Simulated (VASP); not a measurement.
# AlIr (Pm-3m) in VASP: a series of runs, part 2 of 3

VASP 6.6.1. Earlier steps stand in the parts before.

### Step 4. Single point, PBEsol (cell relaxed at 1 GPa)

The input, INCAR:

```
SYSTEM = AlIr
PREC = Accurate ; ENCUT = 520
EDIFF = 1E-6 ; ISMEAR = -1
SIGMA = 0.08 ; LREAL = .FALSE.
LASPH = .TRUE. ; NELM = 60
ALGO = Normal ; ISIF = 2
LWAVE = .FALSE. ; LCHARG = .FALSE.
GGA = PS ; NBANDS = 13
```

The input, KPOINTS:

```
regular mesh
0
G
  16 16 16
  0 0 0
```

The input, POSCAR:

```
AlIr
1.0
    2.9853748482      0.0000000000      0.0000000000
    0.0000000000      2.9853748482      0.0000000000
    0.0000000000      0.0000000000      2.9853748482
Al Ir
1 1
Direct
    0.0000000000      0.0000000000      0.0000000000
    0.5000000000      0.5000000000      0.5000000000
```

Potentials or basis: VASP PAW PBE potentials, release 64 (Al, Ir).

On the command line:

```bash
> cat potpaw_PBE.64/Al/POTCAR potpaw_PBE.64/Ir/POTCAR > POTCAR
> mpirun -np 1 vasp_std > vasp.out
```

OUTCAR:

```text
SYSTEM = AlIr
   PREC = Accurate
   ENCUT = 520
   EDIFF = 1E-6
   ISMEAR = -1
   LREAL = .FALSE.
   LASPH = .TRUE.
   NELM = 60
   ISIF = 2
   GGA = PS

 ion  position               nearest neighbor table
   1  0.000  0.000  0.000-   2 2.59   2 2.59   2 2.59   2 2.59   2 2.59   2 2.59   2 2.59   2 2.59

   2  0.500  0.500  0.500-   1 2.59   1 2.59   1 2.59   1 2.59   1 2.59   1 2.59   1 2.59   1 2.59

  LATTYP: Found a simple cubic cell.
 ALAT       =     2.9853748482

  Lattice vectors:

 A1 = (   2.9853748482,   0.0000000000,   0.0000000000)
 A2 = (   0.0000000000,   2.9853748482,   0.0000000000)
 A3 = (   0.0000000000,   0.0000000000,   2.9853748482)

Analysis of symmetry for initial positions (statically):
=====================================================================
 Subroutine PRICEL returns:
 Original cell was already a primitive cell.

 Routine SETGRP: Setting up the symmetry group for a
 simple cubic supercell.

 Subroutine GETGRP returns: Found 48 space group operations
 (whereof 48 operations were pure point group operations)
 out of a pool of 48 trial point group operations.

The static configuration has the point symmetry O_h .

Analysis of symmetry for dynamics (positions and initial velocities):
=====================================================================
 Subroutine PRICEL returns:
 Original cell was already a primitive cell.

 Routine SETGRP: Setting up the symmetry group for a
 simple cubic supercell.

 Subroutine GETGRP returns: Found 48 space group operations
 (whereof 48 operations were pure point group operations)
 out of a pool of 48 trial point group operations.

The dynamic configuration has the point symmetry O_h .

 Subroutine INISYM returns: Found 48 space group operations
 (whereof 48 operations are pure point group operations),
 and found     1 'primitive' translations

----------------------------------------------------------------------------------------

                                     Primitive cell

  volume of cell :      26.6070

  direct lattice vectors                    reciprocal lattice vectors
     2.985374848  0.000000000  0.000000000     0.334966311  0.000000000  0.000000000
     0.000000000  2.985374848  0.000000000     0.000000000  0.334966311  0.000000000
     0.000000000  0.000000000  2.985374848     0.000000000  0.000000000  0.334966311

  length of vectors
     2.985374848  2.985374848  2.985374848     0.334966311  0.334966311  0.334966311

  position of ions in fractional coordinates (direct lattice)
     0.000000000  0.000000000  0.000000000
     0.500000000  0.500000000  0.500000000

  ion indices of the primitive-cell ions
   primitive index   ion index
                 1           1
                 2           2

----------------------------------------------------------------------------------------

 KPOINTS: regular mesh

Automatic generation of k-mesh.
 Grid dimensions read from file:
 generate k-points for:   16   16   16

 Generating k-lattice:

  Cartesian coordinates                     Fractional coordinates (reciprocal lattice)
     0.020935394  0.000000000  0.000000000     0.062500000  0.000000000  0.000000000
     0.000000000  0.020935394  0.000000000     0.000000000  0.062500000  0.000000000
     0.000000000  0.000000000  0.020935394     0.000000000  0.000000000  0.062500000

  Length of vectors
     0.020935394  0.020935394  0.020935394

  Shift w.r.t. Gamma in fractional coordinates (k-lattice)
     0.000000000  0.000000000  0.000000000

 Subroutine IBZKPT returns following result:
 ===========================================

 Found    165 irreducible k-points:

 Following reciprocal coordinates:
            Coordinates               Weight
  0.000000  0.000000  0.000000      1.000000
  0.062500  0.000000  0.000000      6.000000
  0.125000  0.000000  0.000000      6.000000
  0.187500  0.000000  0.000000      6.000000
  0.250000  0.000000  0.000000      6.000000
  0.312500  0.000000  0.000000      6.000000
[... 16 lines left out ...]
  0.437500  0.125000  0.000000     24.000000
  0.500000  0.125000  0.000000     12.000000
 [... further k-points ...]
   k-points           NKPTS =    165   k-points in BZ     NKDIM =    165   number of bands    NBANDS=     13
   number of dos      NEDOS =    301   number of ions     NIONS =      2
   total plane-waves  NPLWV =  13824
   dimension x,y,z NGX =    24 NGY =   24 NGZ =   24
   dimension x,y,z NGXF=    48 NGYF=   48 NGZF=   48
   ions per type =               1   1
   NGX,Y,Z   is equivalent  to a cutoff of  13.36, 13.36, 13.36 a.u.
   NGXF,Y,Z  is equivalent  to a cutoff of  26.73, 26.73, 26.73 a.u.
 SYSTEM =  AlIr
   PREC   = accura    normal or accurate (medium, high low for compatibility)
   ISTART =      0    job   : 0-new  1-cont  2-samecut
   ICHARG =      2    charge: 1-file 2-atom 10-const
   ISPIN  =      1    spin polarized calculation?
   LNONCOLLINEAR =      F non collinear calculations
   LSORBIT =      F    spin-orbit coupling
   LASPH  =      T    aspherical Exc in radial PAW
   ENCUT  =  520.0 eV  38.22 Ry    6.18 a.u.   5.55  5.55  5.55*2*pi/ulx,y,z
   NELM   =     60;   NELMIN=  2; NELMDL= -5     # of ELM steps
   EDIFF  = 0.1E-05   stopping-criterion for ELM
   LREAL  =      F    real-space projection
   EDIFFG = 0.1E-04   stopping-criterion for IOM
   NSW    =      0    number of steps for IOM
   IBRION =     -1    ionic relax: 0-MD 1-quasi-New 2-CG
   NFREE  =      0    steps in history (QN), initial steepest desc. (CG)
   ISIF   =      2    stress and relaxation
   ISYM   =      2    0-nonsym 1-usesym 2-fastsym
   POTIM  = 0.5000    time-step for ionic-motion
   TEBEG  =    0.0;   TEEND  =   0.0 temperature during run
   PSTRESS=    0.0 pullay stress
   NELECT =      12.0000    total number of electrons
   NUPDOWN=      -1.0000    fix difference up-down
   EMIN   =  10.00;   EMAX   =-10.00  energy-range for DOS
   EFERMI =   0.00;   METHOD = LEGACY
   ISMEAR =    -1;   SIGMA  =   0.08  broadening in eV -4-tet -1-fermi 0-gaus
   EFERMI_NEDOS =   21; number of points for ismear=-14 and -15
   IALGO  =     38    algorithm
   IMIX   =      4    mixing-type and parameters
     AMIX     =   0.40;   BMIX     =  1.00
     AMIX_MAG =   1.60;   BMIX_MAG =  1.00
  volume/ion in A,a.u.               =      13.30        89.78
  Fermi-wavevector in a.u.,A,eV,Ry     =   1.255460  2.372476 21.445244  1.576181
  Thomas-Fermi vector in A             =   2.389216
   LORBIT       =      0    0 simple, 1 ext, 2 COOP (PROOUT), +10 PAW based schemes
   GGA     = PS    functional components
   LHFCALC =     F    Hartree Fock is set to
   AEXX    =    0.0000 exact exchange contribution
   IVDW    =     0    specifies the selected vdW correction
   LEPSILON=     F    determine dielectric tensor
   LRPA    =     F    only Hartree local field effects (RPA)
 non-spin polarized calculation
  energy-cutoff  :      520.00
  volume of cell :       26.61
 maximum number of plane-waves:       739
 NGX is ok and might be reduce to    24
   NGX = 11   NGY = 11   NGZ = 11

 number of electron      12.0000000 magnetization

 Free energy of the ion-electron system (eV)
  ---------------------------------------------------
  ext. energy  EPLUGINS =         0.00000000
  ---------------------------------------------------
  free energy    TOTEN  =       -15.80239594 eV

  energy without entropy =      -15.79182309  energy(sigma->0) =      -15.79710951

 E-fermi :  10.8813     XC(G=0): -12.7762

 val. band max:       10.8347837581   @ k =   0.4375   0.4375   0.0000
 cond. band min:      10.8842101566   @ k =   0.4375   0.4375   0.0625
 fundamental gap:      0.0494263985
 Fermi energy:        10.8813281195

 k-point     1 :       0.0000    0.0000    0.0000
  band No.  band energies     occupation
      1      -1.4979      2.00000
      2       4.9499      2.00000
      3       4.9499      2.00000
      4       9.0783      2.00000
      5       9.0783      2.00000
      6       9.0783      2.00000
      7      15.1740      0.00000
      8      15.1740      0.00000
      9      15.1740      0.00000
     10      20.8025      0.00000
     11      20.8025      0.00000
     12      22.5529      0.00000
     13      29.3275      0.00000
[... 353 lines left out ...]
 k-point    24 :       0.5000    0.1250    0.0000
  band No.  band energies     occupation
      1       2.4946      2.00000
      2       3.4239      2.00000
      3       5.9287      2.00000
      4       7.1320      2.00000
      5       7.1807      2.00000
      6       9.0377      2.00000
      7      11.1426      0.07351
      8      17.0699      0.00000
      9      18.2972      0.00000
     10      20.8642      0.00000
     11      21.0627      0.00000
     12      22.1995      0.00000
     13      24.5623      0.00000

 [... further k-points ...]
[... 5 lines left out ...]
  --------------------------------------------------------------------------------------
  -------------------------------------------------------------------------------------
  Total        0.2324587      0.2324587      0.2324587     -0.0000000      0.0000000      0.0000000
  in kB       13.9977989     13.9977989     13.9977989     -0.0000000      0.0000000      0.0000000
  external PRESSURE =      13.9977989 kB  Pullay stress =       0.0000000 kB

 VOLUME and BASIS-vectors are now :
 -----------------------------------------------------------------------------
  energy-cutoff  :      520.00
  volume of cell :       26.61
      direct lattice vectors                 reciprocal lattice vectors
     2.985374848  0.000000000  0.000000000     0.334966311  0.000000000  0.000000000
     0.000000000  2.985374848  0.000000000     0.000000000  0.334966311  0.000000000
     0.000000000  0.000000000  2.985374848     0.000000000  0.000000000  0.334966311

 POSITION                                       TOTAL-FORCE (eV/Angst)
 -----------------------------------------------------------------------------------
      0.00000      0.00000      0.00000         0.000000      0.000000      0.000000
      1.49269      1.49269      1.49269         0.000000      0.000000      0.000000
 -----------------------------------------------------------------------------------
    total drift:                                0.000000     -0.000000     -0.000000

  FREE ENERGIE OF THE ION-ELECTRON SYSTEM (eV)
  ---------------------------------------------------
  free  energy   TOTEN  =       -15.8023959364 eV

  energy  without entropy=      -15.7918230920  energy(sigma->0) =      -15.79710951
```

OSZICAR:

```text
N       E                     dE             d eps       ncg     rms          rms(c)
DAV:   1     0.575662001411E+02    0.57566E+02   -0.51403E+03  4314   0.818E+02
DAV:   2    -0.142526182378E+02   -0.71819E+02   -0.62770E+02  4460   0.195E+02
DAV:   3    -0.165507758524E+02   -0.22982E+01   -0.22792E+01  5496   0.388E+01
DAV:   4    -0.165816120185E+02   -0.30836E-01   -0.30827E-01  4836   0.439E+00
DAV:   5    -0.165825268680E+02   -0.91485E-03   -0.91483E-03  5552   0.810E-01    0.143E+01
DAV:   6    -0.158882258264E+02    0.69430E+00   -0.29871E+00  5208   0.171E+01    0.282E+00
DAV:   7    -0.158294316530E+02    0.58794E-01   -0.93782E-02  5005   0.306E+00    0.203E+00
DAV:   8    -0.158027645117E+02    0.26667E-01   -0.13347E-02  4965   0.850E-01    0.229E-01
DAV:   9    -0.158023967180E+02    0.36779E-03   -0.44813E-04  5519   0.158E-01    0.106E-01
DAV:  10    -0.158023966499E+02    0.68133E-07   -0.30173E-05  5188   0.514E-02    0.686E-03
DAV:  11    -0.158023959364E+02    0.71349E-06   -0.19479E-06  3750   0.147E-02
   1 F= -.15802396E+02 E0= -.15797110E+02  d E =-.105728E-01
```

stdout:

```text
POSCAR found type information on POSCAR AlIr
 POSCAR found :  2 types and       2 ions
 scaLAPACK will be used
 -----------------------------------------------------------------------------
|                                                                             |
|                                                                             |
|     You enforced a specific xc type in the INCAR file but a different       |
|     I HOPE YOU KNOW WHAT YOU ARE DOING!                                     |
|                                                                             |
 -----------------------------------------------------------------------------

 LDA part: xc-table for (Slater+PW92), standard interpolation
 POSCAR, INCAR and KPOINTS ok, starting setup
 FFT: planning ... GRIDC
 FFT: planning ... GRID_SOFT
 FFT: planning ... GRID
 WAVECAR not read
 entering main loop
```

Wall time 15 s (1 thread of Intel Xeon Platinum 8559C (Emerald Rapids), shared host); peak memory 0.18 GiB.

What came out:

```yaml
Free_energy: -15.8024 eV
Pressure: 1.4 GPa
Band_gap_on_the_k_mesh: none (metal or under the smearing width)
```

Caveat: the PAW data sets were made with another functional, which shifts forces and pressure a little. Spin-orbit coupling is left out, which matters for the levels of Ir.

### Step 5. Single point, PBEsol (cell relaxed at 2 GPa)

The input, INCAR:

```
SYSTEM = AlIr
PREC = Accurate
ENCUT = 520
EDIFF = 1E-6
ISMEAR = -1
SIGMA = 0.08
LREAL = .False.
LASPH = .True.
NELM = 80
ALGO = Normal
ISIF = 2
LWAVE = .False.
LCHARG = .True.
GGA = PS
LELF = .True.
LVHAR = .True.
NBANDS = 13
```

The input, KPOINTS:

```
regular mesh
0
Gamma
  16 16 16
  0 0 0
```

The input, POSCAR:

```
AlIr
1.0
    2.9814843120      0.0000000000      0.0000000000
    0.0000000000      2.9814843120      0.0000000000
    0.0000000000      0.0000000000      2.9814843120
Al Ir
1 1
Direct
    0.0000000000      0.0000000000      0.0000000000
    0.5000000000      0.5000000000      0.5000000000
```

On the command line:

```bash
> cat potpaw_PBE.64/Al/POTCAR potpaw_PBE.64/Ir/POTCAR > POTCAR
> mpirun -np 1 vasp_std > vasp.out
```

Run time: 16 s. Hardware: 1 thread of Intel Xeon Platinum 8559C (Emerald Rapids), shared host; peak memory 0.19 GiB.

Results (log left out):

```
Free energy            : -15.8011 eV
Pressure               : 2.4 GPa
Band gap on the k mesh : none (metal or under the smearing width)
```

Levels at points of the mesh, in eV from the Fermi level:
| k point | band 4 | band 5 | band 6 | band 7 | band 8 | band 9 |
| --- | --- | --- | --- | --- | --- | --- |
| (0.00, 0.00, 0.00) | -1.81 | -1.81 | -1.81 | 4.30 | 4.30 | 4.30 |
| (0.50, 0.00, 0.00) | -3.78 | -3.78 | -1.52 | 0.26 | 5.92 | 9.18 |
| (0.50, 0.50, 0.00) | -3.33 | -3.31 | -3.31 | -0.25 | 2.26 | 5.27 |
| (0.50, 0.50, 0.50) | -0.14 | -0.14 | 1.12 | 1.98 | 1.98 | 1.98 |

Caveat: the PAW data sets were made with another functional, which shifts forces and pressure a little. The run has no spin-orbit coupling, so splittings on Ir are missing.

(Continued in part 3 of 3.)
